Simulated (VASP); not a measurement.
# MoPt (P-6m2) in VASP: single point with PBEsol

Aim: the single point of MoPt with PBEsol.

Program: VASP 6.6.1. These are calculated values, not measurements. Logs are shortened: lines on timing, memory, paths and dates and some standing lists are left out, and cuts for length are marked.

### 1 The cell of the first run

Symmetry: P-6m2, No. 187, hexagonal system. The conventional cell has a = 2.821 Å, b = 2.821 Å, c = 4.527 Å, α = 90.00°, β = 90.00°, γ = 120.00°. Mo (site symmetry -6m2) has 6 Pt at 2.79 Å and 6 Mo at 2.82 Å within 3.7 Å. Pt (site symmetry -6m2) has 6 Mo at 2.79 Å and 6 Pt at 2.82 Å within 3.7 Å.

### 2 Single point, PBEsol

Contents of INCAR:

```
PREC = Accurate
ENCUT = 520
EDIFF = 1E-6
ISMEAR = 0
SIGMA = 0.15
LREAL = F
LASPH = T
NELM = 60
ALGO = Fast
ISIF = 2
LWAVE = F
LCHARG = F
GGA = PS
NBANDS = 19
```

Contents of KPOINTS:

```
regular mesh
0
Gamma
  21 21 10
```

Contents of POSCAR:

```
MoPt
1.0
    2.8214747274      0.0000000000      0.0000000000
   -1.4107373637      2.4434687900      0.0000000000
    0.0000000000      0.0000000000      4.5270880000
Mo Pt
1 1
Direct
    0.6666666667      0.3333333333      0.0000000000
    0.3333333333      0.6666666667      0.5000000000
```

Potentials or basis: VASP PAW PBE potentials, release 64 (Mo_sv, Pt).

Launch:

```sh
> cat potpaw_PBE.64/Mo_sv/POTCAR potpaw_PBE.64/Pt/POTCAR > POTCAR
> mpirun -np 1 vasp_std > vasp.out
```

OUTCAR:

```text
PREC = Accurate
   ENCUT = 520
   EDIFF = 1E-6
   ISMEAR = 0
   LREAL = F
   LASPH = T
   NELM = 60
   ISIF = 2
   GGA = PS

 ion  position               nearest neighbor table
   1  0.667  0.333  0.000-   2 2.79   2 2.79   2 2.79   2 2.79   2 2.79   2 2.79
   2  0.333  0.667  0.500-   1 2.79   1 2.79   1 2.79   1 2.79   1 2.79   1 2.79

  LATTYP: Found a hexagonal cell.
 ALAT       =     2.8214747274
 C/A-ratio  =     1.6045112707

  Lattice vectors:

 A1 = (   2.8214747274,   0.0000000000,   0.0000000000)
 A2 = (  -1.4107373637,   2.4434687900,   0.0000000000)
 A3 = (   0.0000000000,   0.0000000000,   4.5270880000)

Analysis of symmetry for initial positions (statically):
=====================================================================
 Subroutine PRICEL returns:
 Original cell was already a primitive cell.

 Routine SETGRP: Setting up the symmetry group for a
 hexagonal supercell.

 Subroutine GETGRP returns: Found 12 space group operations
 (whereof 12 operations were pure point group operations)
 out of a pool of 24 trial point group operations.

The static configuration has the point symmetry D_3h.

Analysis of symmetry for dynamics (positions and initial velocities):
=====================================================================
 Subroutine PRICEL returns:
 Original cell was already a primitive cell.

 Routine SETGRP: Setting up the symmetry group for a
 hexagonal supercell.

 Subroutine GETGRP returns: Found 12 space group operations
 (whereof 12 operations were pure point group operations)
 out of a pool of 24 trial point group operations.

The dynamic configuration has the point symmetry D_3h.

 Subroutine INISYM returns: Found 12 space group operations
 (whereof 12 operations are pure point group operations),
 and found     1 'primitive' translations

----------------------------------------------------------------------------------------

                                     Primitive cell

  volume of cell :      31.2106

  direct lattice vectors                    reciprocal lattice vectors
     2.821474727  0.000000000  0.000000000     0.354424582  0.204627128  0.000000000
    -1.410737364  2.443468790  0.000000000     0.000000000  0.409254255  0.000000000
     0.000000000  0.000000000  4.527088000     0.000000000  0.000000000  0.220892547

  length of vectors
     2.821474727  2.821474727  4.527088000     0.409254255  0.409254255  0.220892547

  position of ions in fractional coordinates (direct lattice)
     0.666666667  0.333333333  0.000000000
     0.333333333  0.666666667  0.500000000

  ion indices of the primitive-cell ions
   primitive index   ion index
                 1           1
                 2           2

----------------------------------------------------------------------------------------

 KPOINTS: regular mesh

Automatic generation of k-mesh.
 Grid dimensions read from file:
 generate k-points for:   21   21   10

 Generating k-lattice:

  Cartesian coordinates                     Fractional coordinates (reciprocal lattice)
     0.016877361  0.009744149  0.000000000     0.047619048 -0.000000000  0.000000000
     0.000000000  0.019488298  0.000000000     0.000000000  0.047619048  0.000000000
     0.000000000  0.000000000  0.022089255     0.000000000  0.000000000  0.100000000

  Length of vectors
     0.019488298  0.019488298  0.022089255

  Shift w.r.t. Gamma in fractional coordinates (k-lattice)
     0.000000000  0.000000000  0.000000000

 Subroutine IBZKPT returns following result:
 ===========================================

 Found    288 irreducible k-points:

 Following reciprocal coordinates:
            Coordinates               Weight
  0.000000  0.000000  0.000000      1.000000
  0.047619 -0.000000  0.000000      6.000000
  0.095238 -0.000000  0.000000      6.000000
  0.142857 -0.000000  0.000000      6.000000
  0.190476 -0.000000  0.000000      6.000000
  0.238095 -0.000000  0.000000      6.000000
[... 16 lines left out ...]
  0.142857  0.095238  0.000000     12.000000
  0.190476  0.095238  0.000000     12.000000
 [... further k-points ...]
   k-points           NKPTS =    288   k-points in BZ     NKDIM =    288   number of bands    NBANDS=     19
   number of dos      NEDOS =    301   number of ions     NIONS =      2
   total plane-waves  NPLWV =  20736
   dimension x,y,z NGX =    24 NGY =   24 NGZ =   36
   dimension x,y,z NGXF=    48 NGYF=   48 NGZF=   72
   ions per type =               1   1
   NGX,Y,Z   is equivalent  to a cutoff of  14.14, 14.14, 13.22 a.u.
   NGXF,Y,Z  is equivalent  to a cutoff of  28.28, 28.28, 26.44 a.u.
 SYSTEM =  unknown system
   PREC   = accura    normal or accurate (medium, high low for compatibility)
   ISTART =      0    job   : 0-new  1-cont  2-samecut
   ICHARG =      2    charge: 1-file 2-atom 10-const
   ISPIN  =      1    spin polarized calculation?
   LNONCOLLINEAR =      F non collinear calculations
   LSORBIT =      F    spin-orbit coupling
   LASPH  =      T    aspherical Exc in radial PAW
   ENCUT  =  520.0 eV  38.22 Ry    6.18 a.u.   5.25  5.25  8.42*2*pi/ulx,y,z
   NELM   =     60;   NELMIN=  2; NELMDL= -5     # of ELM steps
   EDIFF  = 0.1E-05   stopping-criterion for ELM
   LREAL  =      F    real-space projection
   EDIFFG = 0.1E-04   stopping-criterion for IOM
   NSW    =      0    number of steps for IOM
   IBRION =     -1    ionic relax: 0-MD 1-quasi-New 2-CG
   NFREE  =      0    steps in history (QN), initial steepest desc. (CG)
   ISIF   =      2    stress and relaxation
   ISYM   =      2    0-nonsym 1-usesym 2-fastsym
   POTIM  = 0.5000    time-step for ionic-motion
   TEBEG  =    0.0;   TEEND  =   0.0 temperature during run
   PSTRESS=    0.0 pullay stress
   NELECT =      24.0000    total number of electrons
   NUPDOWN=      -1.0000    fix difference up-down
   EMIN   =  10.00;   EMAX   =-10.00  energy-range for DOS
   EFERMI =   0.00;   METHOD = LEGACY
   ISMEAR =     0;   SIGMA  =   0.15  broadening in eV -4-tet -1-fermi 0-gaus
   EFERMI_NEDOS =   21; number of points for ismear=-14 and -15
   IALGO  =     68    algorithm
   IMIX   =      4    mixing-type and parameters
     AMIX     =   0.40;   BMIX     =  1.00
     AMIX_MAG =   1.60;   BMIX_MAG =  1.00
  volume/ion in A,a.u.               =      15.61       105.31
  Fermi-wavevector in a.u.,A,eV,Ry     =   1.499839  2.834285 30.606533  2.249517
  Thomas-Fermi vector in A             =   2.611417
   LORBIT       =      0    0 simple, 1 ext, 2 COOP (PROOUT), +10 PAW based schemes
   GGA     = PS    functional components
   LHFCALC =     F    Hartree Fock is set to
   AEXX    =    0.0000 exact exchange contribution
   IVDW    =     0    specifies the selected vdW correction
   LEPSILON=     F    determine dielectric tensor
   LRPA    =     F    only Hartree local field effects (RPA)
 non-spin polarized calculation
 RMM-DIIS sequential band-by-band and
 Gauss-broadening in eV      SIGMA  =   0.15
  energy-cutoff  :      520.00
  volume of cell :       31.21
 maximum number of plane-waves:       860
 NGX is ok and might be reduce to    24
   NGX = 11   NGY = 11   NGZ = 17

 number of electron      24.0000004 magnetization

 Free energy of the ion-electron system (eV)
  ---------------------------------------------------
  ext. energy  EPLUGINS =         0.00000000
  ---------------------------------------------------
  free energy    TOTEN  =       -19.07972497 eV

  energy without entropy =      -19.06123955  energy(sigma->0) =      -19.07048226

 E-fermi :  11.6827     XC(G=0): -13.4874

 val. band max:       11.6824917963   @ k =   0.2381   0.0952   0.2000
 cond. band min:      11.6884755223   @ k =   0.1429  -0.0000   0.1000
 fundamental gap:      0.0059837260
 Fermi energy:        11.6827285651

 k-point     1 :       0.0000    0.0000    0.0000
  band No.  band energies     occupation
      1     -49.3621      2.00000
      2     -23.5836      2.00000
      3     -22.8427      2.00000
      4     -22.8427      2.00000
      5       2.4072      2.00000
      6       5.3438      2.00000
[... 11 lines left out ...]
     18      25.1586      0.00000
     19      27.2767      0.00000

 k-point     2 :       0.0476   -0.0000    0.0000
  band No.  band energies     occupation
      1     -49.3588      2.00000
      2     -23.5804      2.00000
      3     -22.8665      2.00000
      4     -22.8481      2.00000
      5       2.4880      2.00000
      6       5.4014      2.00000
[... 11 lines left out ...]
     18      25.3180      0.00000
     19      27.3815      0.00000

 k-point     3 :       0.0952   -0.0000    0.0000
  band No.  band energies     occupation
      1     -49.3490      2.00000
      2     -23.5711      2.00000
      3     -22.9356      2.00000
      4     -22.8637      2.00000
      5       2.7258      2.00000
      6       5.5636      2.00000
[... 11 lines left out ...]
     18      25.7511      0.00000
     19      27.6694      0.00000

 k-point     4 :       0.1429   -0.0000    0.0000
  band No.  band energies     occupation
      1     -49.3335      2.00000
      2     -23.5564      2.00000
      3     -23.0428      2.00000
      4     -22.8882      2.00000
      5       3.1055      2.00000
      6       5.7958      2.00000
[... 11 lines left out ...]
     18      26.2159      0.00000
     19      27.9963      0.00000

 k-point     5 :       0.1905   -0.0000    0.0000
  band No.  band energies     occupation
      1     -49.3138      2.00000
      2     -23.5377      2.00000
      3     -23.1775      2.00000
      4     -22.9191      2.00000
      5       3.5971      2.00000
      6       6.0290      2.00000
[... 11 lines left out ...]
     18      25.8012      0.00000
     19      27.7747      0.00000

 k-point     6 :       0.2381   -0.0000    0.0000
  band No.  band energies     occupation
      1     -49.2915      2.00000
      2     -23.5165      2.00000
      3     -23.3268      2.00000
      4     -22.9538      2.00000
      5       4.1443      2.00000
      6       6.1601      2.00000
[... 11 lines left out ...]
     18      24.4064      0.00000
     19      27.0152      0.00000

 k-point     7 :       0.2857    0.0000    0.0000
  band No.  band energies     occupation
      1     -49.2686      2.00000
      2     -23.4947      2.00000
      3     -23.4772      2.00000
      4     -22.9890      2.00000
      5       4.6454      2.00000
      6       6.1701      2.00000
[... 11 lines left out ...]
     18      22.7801      0.00000
     19      26.2832      0.00000

 k-point     8 :       0.3333   -0.0000    0.0000
  band No.  band energies     occupation
      1     -49.2472      2.00000
      2     -23.6155      2.00000
      3     -23.4743      2.00000
      4     -23.0217      2.00000
      5       4.9628      2.00000
      6       6.1836      2.00000
[... 256 lines left out ...]
 k-point    20 :       0.4286    0.0476    0.0000
  band No.  band energies     occupation
      1     -49.2108      2.00000
      2     -23.8319      2.00000
      3     -23.4397      2.00000
      4     -23.0898      2.00000
      5       5.0901      2.00000
      6       5.9940      2.00000
[... 11 lines left out ...]
     18      21.8478      0.00000
     19      22.8186      0.00000

 k-point    21 :       0.4762    0.0476    0.0000
  band No.  band energies     occupation
      1     -49.2074      2.00000
      2     -23.8529      2.00000
      3     -23.4364      2.00000
      4     -23.0952      2.00000
      5       5.0745      2.00000
      6       5.9408      2.00000
[... 11 lines left out ...]
     18      22.0417      0.00000
     19      22.6110      0.00000

 k-point    22 :       0.0952    0.0952    0.0000
  band No.  band energies     occupation
      1     -49.3248      2.00000
      2     -23.5481      2.00000
      3     -23.0965      2.00000
      4     -22.9084      2.00000
      5       3.3283      2.00000
      6       5.9313      2.00000
[... 11 lines left out ...]
     18      26.3922      0.00000
     19      28.0455      0.00000

 k-point    23 :       0.1429    0.0952    0.0000
  band No.  band energies     occupation
      1     -49.3059      2.00000
      2     -23.5302      2.00000
      3     -23.2176      2.00000
      4     -22.9451      2.00000
      5       3.8139      2.00000
      6       6.1704      2.00000
[... 11 lines left out ...]
     18      25.8292      0.00000
     19      26.7444      0.00000

 k-point    24 :       0.1905    0.0952    0.0000
  band No.  band energies     occupation
      1     -49.2846      2.00000
      2     -23.5099      2.00000
      3     -23.3518      2.00000
      4     -22.9867      2.00000
      5       4.3648      2.00000
      6       6.3227      2.00000
[... 11 lines left out ...]
     18      24.3209      0.00000
     19      25.9115      0.00000

 [... further k-points ...]
[... 5 lines left out ...]
  --------------------------------------------------------------------------------------
  -------------------------------------------------------------------------------------
  Total       -2.2175210     -2.2175210     -1.8652912      0.0000000      0.0000000      0.0000000
  in kB     -113.8351607   -113.8351607    -95.7536487      0.0000000      0.0000000      0.0000000
  external PRESSURE =    -107.8079900 kB  Pullay stress =       0.0000000 kB

 VOLUME and BASIS-vectors are now :
 -----------------------------------------------------------------------------
  energy-cutoff  :      520.00
  volume of cell :       31.21
      direct lattice vectors                 reciprocal lattice vectors
     2.821474727  0.000000000  0.000000000     0.354424582  0.204627128  0.000000000
    -1.410737364  2.443468790  0.000000000     0.000000000  0.409254255  0.000000000
     0.000000000  0.000000000  4.527088000     0.000000000  0.000000000  0.220892547

 POSITION                                       TOTAL-FORCE (eV/Angst)
 -----------------------------------------------------------------------------------
      1.41074      0.81449      0.00000         0.000000     -0.000000      0.000000
     -0.00000      1.62898      2.26354        -0.000000      0.000000      0.000000
 -----------------------------------------------------------------------------------
    total drift:                               -0.000000      0.000000      0.000000

  FREE ENERGIE OF THE ION-ELECTRON SYSTEM (eV)
  ---------------------------------------------------
  free  energy   TOTEN  =       -19.0797249654 eV

  energy  without entropy=      -19.0612395463  energy(sigma->0) =      -19.07048226
```

Wall time 66 s (1 thread of Intel Xeon 6975P-C (Granite Rapids), shared host); peak memory 0.29 GiB.

Results:

| Property | Result |
| --- | --- |
| Free energy | -19.0797 eV |
| Pressure | -10.8 GPa |
| Band gap on the k mesh | zero (bands 12 and 13 overlap by 1.88 eV) |

Stress tensor (GPa, compression positive):
```
-11.38   0.00   0.00
  0.00 -11.38   0.00
  0.00   0.00  -9.58
```

Caveat: the pressure is far from zero, so the cell isn’t at rest at this level; the potentials were made for another functional, which shifts forces and pressure; spin-orbit coupling is left out, which moves the levels of the heavy elements.
